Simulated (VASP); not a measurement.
# SnAs: relaxation of cell and atoms with PBEsol

Crystal: SnAs.

```
Sn As
1.0
     0.00000    2.85846    2.85846
     2.85846    0.00000    2.85846
     2.85846    2.85846    0.00000
Sn As
1 1
Cartesian
  0.0000 0.0000 0.0000
  2.8585 2.8585 2.8585
```

```json
{"Program": "VASP 6.6.1", "Task": "relaxation of cell and atoms", "Functional": "PBEsol", "Potentials or basis": "VASP PAW PBE potentials, release 64 (Sn_d, As)", "Cutoff": "520 eV", "k mesh": "10 × 10 × 10", "Occupations": "gaussian, width 0.02 eV", "Spin": "no spin polarisation", "Further INCAR settings": "ALGO = Normal; EDIFF = 1e-07; AMIX = 0.2; IBRION = 2; EDIFFG = -0.002; NSW = 80; ISIF = 3"}
```

The pressure after relaxing is 0.0 GPa. The band gap on the k mesh is none (metal or under the smearing width).

Final structure:
```cif
data_structure
_symmetry_space_group_name_H-M 'P 1'
_symmetry_Int_Tables_number 1
_cell_length_a 4.0425
_cell_length_b 4.0425
_cell_length_c 4.0425
_cell_angle_alpha 60.000
_cell_angle_beta 60.000
_cell_angle_gamma 60.000
_cell_volume 46.71
loop_
_atom_site_label
_atom_site_type_symbol
_atom_site_fract_x
_atom_site_fract_y
_atom_site_fract_z
_atom_site_occupancy
Sn1 Sn 0.00000 0.00000 0.00000 1
As1 As 0.50000 0.50000 0.50000 1
```

Levels at points of the mesh, in eV from the Fermi level:
```tsv
k point	band 6	band 7	band 8	band 9	band 10	band 11	band 12	band 13
(0.00, 0.00, 0.00)	-13.34	-2.78	-1.21	-1.21	-1.21	5.35	5.35	5.35
(0.50, 0.00, 0.00)	-11.23	-8.65	-0.73	-0.73	0.71	1.22	1.22	2.26
(0.50, 0.50, 0.00)	-10.67	-5.99	-5.68	-3.44	-3.44	2.54	7.43	7.43
```

Wall time 29 s on 1 thread of Intel(R) Xeon(R) Platinum 8259CL CPU @ 2.50GHz (Skylake/Cascade Lake) (shared host), peak memory 0.18 GiB.

Caveat: the relaxation stopped at its first step, so nothing moved; the PAW data sets were made with another functional, which shifts forces and pressure a little.
